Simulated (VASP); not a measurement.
# K2TlInF6 (Fm-3m) in VASP: single point with PBEsol

Aim: the single point of K2TlInF6 with PBEsol.

Everything below comes from runs of VASP 6.6.1. Logs are shortened: lines on timing, memory, paths and dates and some standing lists are left out, and cuts for length are marked.

### Step 1. The cell of the first run

The structure is cubic, space group Fm-3m (No. 225). The conventional cell has a = 9.285 Å, b = 9.285 Å, c = 9.285 Å, α = 90.00°, β = 90.00°, γ = 90.00°. K (site symmetry -43m) has 12 F at 3.29 Å and 4 Tl at 4.02 Å and 4 In at 4.02 Å within 4.3 Å. Tl (site symmetry m-3m) has 6 F at 2.57 Å within 3.4 Å. In (site symmetry m-3m) has 6 F at 2.08 Å within 2.7 Å. Within 2.7 Å of F (site symmetry 4mm) lie 1 In at 2.08 Å and 1 Tl at 2.57 Å.

### Step 2. Single point, PBEsol

The input, INCAR:

```
SYSTEM = K2TlInF6
  ALGO = Normal
  EDIFF = 1E-6
  ENCUT = 1350
  GGA = PS
  GGA_COMPAT = .FALSE.
  ISIF = 2
  ISMEAR = 0
  LASPH = .TRUE.
  LCHARG = .TRUE.
  LELF = .TRUE.
  LREAL = .FALSE.
  LVHAR = .TRUE.
  LWAVE = .FALSE.
  NBANDS = 54
  NELM = 120
  PREC = Accurate
  SIGMA = 0.01
```

The input, KPOINTS:

```
k-points
0
G
  3 3 3
  0 0 0
```

The input, POSCAR:

```
K2TlInF6
1.0
    0.0000000000      4.6423384032      4.6423384032
    4.6423384032      0.0000000000      4.6423384032
    4.6423384032      4.6423384032      0.0000000000
K Tl In F
2 1 1 6
Direct
    0.7500000000      0.7500000000      0.7500000000
    0.2500000000      0.2500000000      0.2500000000
    0.0000000000      0.0000000000      0.0000000000
    0.5000000000      0.5000000000      0.5000000000
    0.7236683828      0.2763316172      0.2763316172
    0.2763316172      0.2763316172      0.7236683828
    0.2763316172      0.7236683828      0.7236683828
    0.2763316172      0.7236683828      0.2763316172
    0.7236683828      0.2763316172      0.7236683828
    0.7236683828      0.7236683828      0.2763316172
```

Potentials or basis: VASP PAW PBE potentials, release 64 (K_sv, Tl_d, In_d, F_h).

The run is started by

```sh
cat potpaw_PBE.64/K_sv/POTCAR potpaw_PBE.64/Tl_d/POTCAR potpaw_PBE.64/In_d/POTCAR potpaw_PBE.64/F_h/POTCAR > POTCAR
mpirun -np 1 vasp_std > vasp.out
```

OUTCAR:

```text
SYSTEM = K2TlInF6
   EDIFF = 1E-6
   ENCUT = 1350
   GGA = PS
   ISIF = 2
   ISMEAR = 0
   LASPH = .TRUE.
   LREAL = .FALSE.
   NELM = 120
   PREC = Accurate

 ion  position               nearest neighbor table
   1  0.750  0.750  0.750-
   2  0.250  0.250  0.250-
   3  0.000  0.000  0.000-   5 2.57   6 2.57   7 2.57   8 2.57   9 2.57  10 2.57
   4  0.500  0.500  0.500-   5 2.08   6 2.08   7 2.08   8 2.08   9 2.08  10 2.08
   5  0.724  0.276  0.276-   4 2.08   3 2.57
   6  0.276  0.276  0.724-   4 2.08   3 2.57
   7  0.276  0.724  0.724-   4 2.08   3 2.57
   8  0.276  0.724  0.276-   4 2.08   3 2.57
   9  0.724  0.276  0.724-   4 2.08   3 2.57
  10  0.724  0.724  0.276-   4 2.08   3 2.57

  LATTYP: Found a face centered cubic cell.
 ALAT       =     9.2846768064

  Lattice vectors:

 A1 = (   0.0000000000,   4.6423384032,   4.6423384032)
 A2 = (   4.6423384032,   0.0000000000,   4.6423384032)
 A3 = (   4.6423384032,   4.6423384032,   0.0000000000)

Analysis of symmetry for initial positions (statically):
=====================================================================
 Subroutine PRICEL returns:
 Original cell was already a primitive cell.

 Routine SETGRP: Setting up the symmetry group for a
 face centered cubic supercell.

 Subroutine GETGRP returns: Found 48 space group operations
 (whereof 48 operations were pure point group operations)
 out of a pool of 48 trial point group operations.

The static configuration has the point symmetry O_h .

Analysis of symmetry for dynamics (positions and initial velocities):
=====================================================================
 Subroutine PRICEL returns:
 Original cell was already a primitive cell.

 Routine SETGRP: Setting up the symmetry group for a
 face centered cubic supercell.

 Subroutine GETGRP returns: Found 48 space group operations
 (whereof 48 operations were pure point group operations)
 out of a pool of 48 trial point group operations.

The dynamic configuration has the point symmetry O_h .

 Subroutine INISYM returns: Found 48 space group operations
 (whereof 48 operations are pure point group operations),
 and found     1 'primitive' translations

----------------------------------------------------------------------------------------

                                     Primitive cell

  volume of cell :     200.0969

  direct lattice vectors                    reciprocal lattice vectors
     0.000000000  4.642338403  4.642338403    -0.107704341  0.107704341  0.107704341
     4.642338403  0.000000000  4.642338403     0.107704341 -0.107704341  0.107704341
     4.642338403  4.642338403  0.000000000     0.107704341  0.107704341 -0.107704341

  length of vectors
     6.565257931  6.565257931  6.565257931     0.186549391  0.186549391  0.186549391

  position of ions in fractional coordinates (direct lattice)
     0.750000000  0.750000000  0.750000000
     0.250000000  0.250000000  0.250000000
     0.000000000  0.000000000  0.000000000
     0.500000000  0.500000000  0.500000000
     0.723668383  0.276331617  0.276331617
     0.276331617  0.276331617  0.723668383
     0.276331617  0.723668383  0.723668383
     0.276331617  0.723668383  0.276331617
     0.723668383  0.276331617  0.723668383
     0.723668383  0.723668383  0.276331617

  ion indices of the primitive-cell ions
   primitive index   ion index
                 1           1
                 2           2
                 3           3
                 4           4
                 5           5
                 6           6
                 7           7
                 8           8
                 9           9
                10          10

----------------------------------------------------------------------------------------

 KPOINTS: k-points

Automatic generation of k-mesh.
 Grid dimensions read from file:
 generate k-points for:    3    3    3

 Generating k-lattice:

  Cartesian coordinates                     Fractional coordinates (reciprocal lattice)
    -0.035901447  0.035901447  0.035901447     0.333333333  0.000000000  0.000000000
     0.035901447 -0.035901447  0.035901447     0.000000000  0.333333333  0.000000000
     0.035901447  0.035901447 -0.035901447     0.000000000  0.000000000  0.333333333

  Length of vectors
     0.062183130  0.062183130  0.062183130

  Shift w.r.t. Gamma in fractional coordinates (k-lattice)
     0.000000000  0.000000000  0.000000000

 Subroutine IBZKPT returns following result:
 ===========================================

 Found      4 irreducible k-points:

 Following reciprocal coordinates:
            Coordinates               Weight
  0.000000  0.000000  0.000000      1.000000
  0.333333  0.000000  0.000000      8.000000
  0.333333  0.333333  0.000000      6.000000
 -0.333333  0.333333  0.000000     12.000000
   k-points           NKPTS =      4   k-points in BZ     NKDIM =      4   number of bands    NBANDS=     54
   number of dos      NEDOS =    301   number of ions     NIONS =     10
   total plane-waves  NPLWV = 512000
   dimension x,y,z NGX =    80 NGY =   80 NGZ =   80
   dimension x,y,z NGXF=   160 NGYF=  160 NGZF=  160
   ions per type =               2   1   1   6
   NGX,Y,Z   is equivalent  to a cutoff of  20.26, 20.26, 20.26 a.u.
   NGXF,Y,Z  is equivalent  to a cutoff of  40.52, 40.52, 40.52 a.u.
 SYSTEM =  K2TlInF6
   PREC   = accura    normal or accurate (medium, high low for compatibility)
   ISTART =      0    job   : 0-new  1-cont  2-samecut
   ICHARG =      2    charge: 1-file 2-atom 10-const
   ISPIN  =      1    spin polarized calculation?
   LNONCOLLINEAR =      F non collinear calculations
   LSORBIT =      F    spin-orbit coupling
   LASPH  =      T    aspherical Exc in radial PAW
   ENCUT  = 1350.0 eV  99.22 Ry    9.96 a.u.  19.67 19.67 19.67*2*pi/ulx,y,z
   NELM   =    120;   NELMIN=  2; NELMDL= -5     # of ELM steps
   EDIFF  = 0.1E-05   stopping-criterion for ELM
   LREAL  =      F    real-space projection
   EDIFFG = 0.1E-04   stopping-criterion for IOM
   NSW    =      0    number of steps for IOM
   IBRION =     -1    ionic relax: 0-MD 1-quasi-New 2-CG
   NFREE  =      0    steps in history (QN), initial steepest desc. (CG)
   ISIF   =      2    stress and relaxation
   ISYM   =      2    0-nonsym 1-usesym 2-fastsym
   POTIM  = 0.5000    time-step for ionic-motion
   TEBEG  =    0.0;   TEEND  =   0.0 temperature during run
   PSTRESS=    0.0 pullay stress
   NELECT =      86.0000    total number of electrons
   NUPDOWN=      -1.0000    fix difference up-down
   EMIN   =  10.00;   EMAX   =-10.00  energy-range for DOS
   EFERMI =   0.00;   METHOD = LEGACY
   ISMEAR =     0;   SIGMA  =   0.01  broadening in eV -4-tet -1-fermi 0-gaus
   EFERMI_NEDOS =   21; number of points for ismear=-14 and -15
   IALGO  =     38    algorithm
   IMIX   =      4    mixing-type and parameters
     AMIX     =   0.40;   BMIX     =  1.00
     AMIX_MAG =   1.60;   BMIX_MAG =  1.00
  volume/ion in A,a.u.               =      20.01       135.03
  Fermi-wavevector in a.u.,A,eV,Ry     =   1.235457  2.334675 20.767296  1.526353
  Thomas-Fermi vector in A             =   2.370105
   LORBIT       =      0    0 simple, 1 ext, 2 COOP (PROOUT), +10 PAW based schemes
   GGA     = PS    functional components
   LHFCALC =     F    Hartree Fock is set to
   AEXX    =    0.0000 exact exchange contribution
   IVDW    =     0    specifies the selected vdW correction
   LEPSILON=     F    determine dielectric tensor
   LRPA    =     F    only Hartree local field effects (RPA)
 non-spin polarized calculation
 Gauss-broadening in eV      SIGMA  =   0.01
  energy-cutoff  :     1350.00
  volume of cell :      200.10
 maximum number of plane-waves:     22577
 NGX is ok and might be reduce to    80
   NGX = 39   NGY = 39   NGZ = 39

 number of electron      86.0000001 magnetization

 Free energy of the ion-electron system (eV)
  ---------------------------------------------------
  ext. energy  EPLUGINS =         0.00000000
  ---------------------------------------------------
  free energy    TOTEN  =       -43.99235108 eV

  energy without entropy =      -43.99235108  energy(sigma->0) =      -43.99235108

 E-fermi :   0.4355     XC(G=0):  -8.4592

 val. band max:        0.3514246455   @ k =  -0.3333   0.3333   0.0000
 cond. band min:       4.0669057636   @ k =   0.3333   0.0000   0.0000
 fundamental gap:      3.7154811181
 Fermi energy:         0.4355390497

 k-point     1 :       0.0000    0.0000    0.0000
  band No.  band energies     occupation
      1     -28.4714      2.00000
      2     -28.4661      2.00000
      3     -21.3625      2.00000
      4     -21.0924      2.00000
      5     -21.0924      2.00000
      6     -21.0345      2.00000
[... 46 lines left out ...]
     53       9.1154      0.00000
     54       9.1403      0.00000

 k-point     2 :       0.3333    0.0000    0.0000
  band No.  band energies     occupation
      1     -28.4699      2.00000
      2     -28.4673      2.00000
      3     -21.3402      2.00000
      4     -21.0950      2.00000
      5     -21.0950      2.00000
      6     -21.0621      2.00000
[... 46 lines left out ...]
     53       8.8409      0.00000
     54       8.9299      0.00000

 k-point     3 :       0.3333    0.3333    0.0000
  band No.  band energies     occupation
      1     -28.4698      2.00000
      2     -28.4672      2.00000
      3     -21.3389      2.00000
      4     -21.1139      2.00000
      5     -21.0914      2.00000
      6     -21.0407      2.00000
[... 46 lines left out ...]
     53       8.7737      0.00000
     54       9.2743      0.00000

 k-point     4 :      -0.3333    0.3333    0.0000
  band No.  band energies     occupation
      1     -28.4685      2.00000
      2     -28.4685      2.00000
      3     -21.3300      2.00000
      4     -21.1175      2.00000
      5     -21.0945      2.00000
      6     -21.0479      2.00000
[... 46 lines left out ...]
     53       8.9044      0.00000
     54       9.1997      0.00000

------------------------ aborting loop because EDIFF is reached ----------------------------------------

  FORCE on cell =-STRESS in cart. coord.  units (eV):
  Direction    XX          YY          ZZ          XY          YZ          ZX
  --------------------------------------------------------------------------------------
  -------------------------------------------------------------------------------------
  Total       -0.0853939     -0.0853939     -0.0853939     -0.0000000      0.0000000     -0.0000000
  in kB       -0.6837494     -0.6837494     -0.6837494     -0.0000000      0.0000000     -0.0000000
  external PRESSURE =      -0.6837494 kB  Pullay stress =       0.0000000 kB

 VOLUME and BASIS-vectors are now :
 -----------------------------------------------------------------------------
  energy-cutoff  :     1350.00
  volume of cell :      200.10
      direct lattice vectors                 reciprocal lattice vectors
     0.000000000  4.642338403  4.642338403    -0.107704341  0.107704341  0.107704341
     4.642338403  0.000000000  4.642338403     0.107704341 -0.107704341  0.107704341
     4.642338403  4.642338403  0.000000000     0.107704341  0.107704341 -0.107704341

 POSITION                                       TOTAL-FORCE (eV/Angst)
 -----------------------------------------------------------------------------------
      6.96351      6.96351      6.96351        -0.000000      0.000000      0.000000
      2.32117      2.32117      2.32117        -0.000000     -0.000000      0.000000
      0.00000      0.00000      0.00000        -0.000000      0.000000      0.000000
      4.64234      4.64234      4.64234        -0.000000      0.000000      0.000000
      2.56565      4.64234      4.64234        -0.057734      0.000000      0.000000
      4.64234      4.64234      2.56565        -0.000000      0.000000     -0.057734
      6.71903      4.64234      4.64234         0.057734      0.000000      0.000000
      4.64234      2.56565      4.64234        -0.000000     -0.057734      0.000000
      4.64234      6.71903      4.64234        -0.000000      0.057734      0.000000
      4.64234      4.64234      6.71903        -0.000000      0.000000      0.057734
 -----------------------------------------------------------------------------------
    total drift:                                0.000000      0.000000      0.000000

  FREE ENERGIE OF THE ION-ELECTRON SYSTEM (eV)
  ---------------------------------------------------
  free  energy   TOTEN  =       -43.9923510757 eV

  energy  without entropy=      -43.9923510757  energy(sigma->0) =      -43.99235108
```

It took 7.1 min on 1 thread of Intel Xeon Platinum 8259CL at 2.50GHz (Skylake/Cascade Lake), shared host; peak memory 1 GiB.

What came out:

* Free energy: -43.9924 eV
* Pressure: -0.1 GPa
* Largest force: 0.058 eV/Å
* Band gap on the k mesh: 3.72 eV (least direct gap 4.09 eV)

Forces on the atoms (eV/Å):
```
K    0.000  0.000  0.000
K    0.000  0.000  0.000
Tl   0.000  0.000  0.000
In   0.000  0.000  0.000
F   -0.058  0.000  0.000
F    0.000  0.000 -0.058
F    0.058  0.000  0.000
F    0.000 -0.058  0.000
F    0.000  0.058  0.000
F    0.000  0.000  0.058
```

Levels at points of the mesh, in eV from the valence-band top:
| k point | band 41 | band 42 | band 43 | band 44 | band 45 | band 46 |
| --- | --- | --- | --- | --- | --- | --- |
| (0.00, 0.00, 0.00) | -2.11 | -2.11 | -1.66 | 4.57 | 5.39 | 5.39 |

Caveat: the PAW data sets were made with another functional, which shifts forces and pressure a little; spin-orbit coupling is left out, which moves the levels of the heavy elements; an odd mesh through Γ misses points on the zone boundary, where band edges can lie.
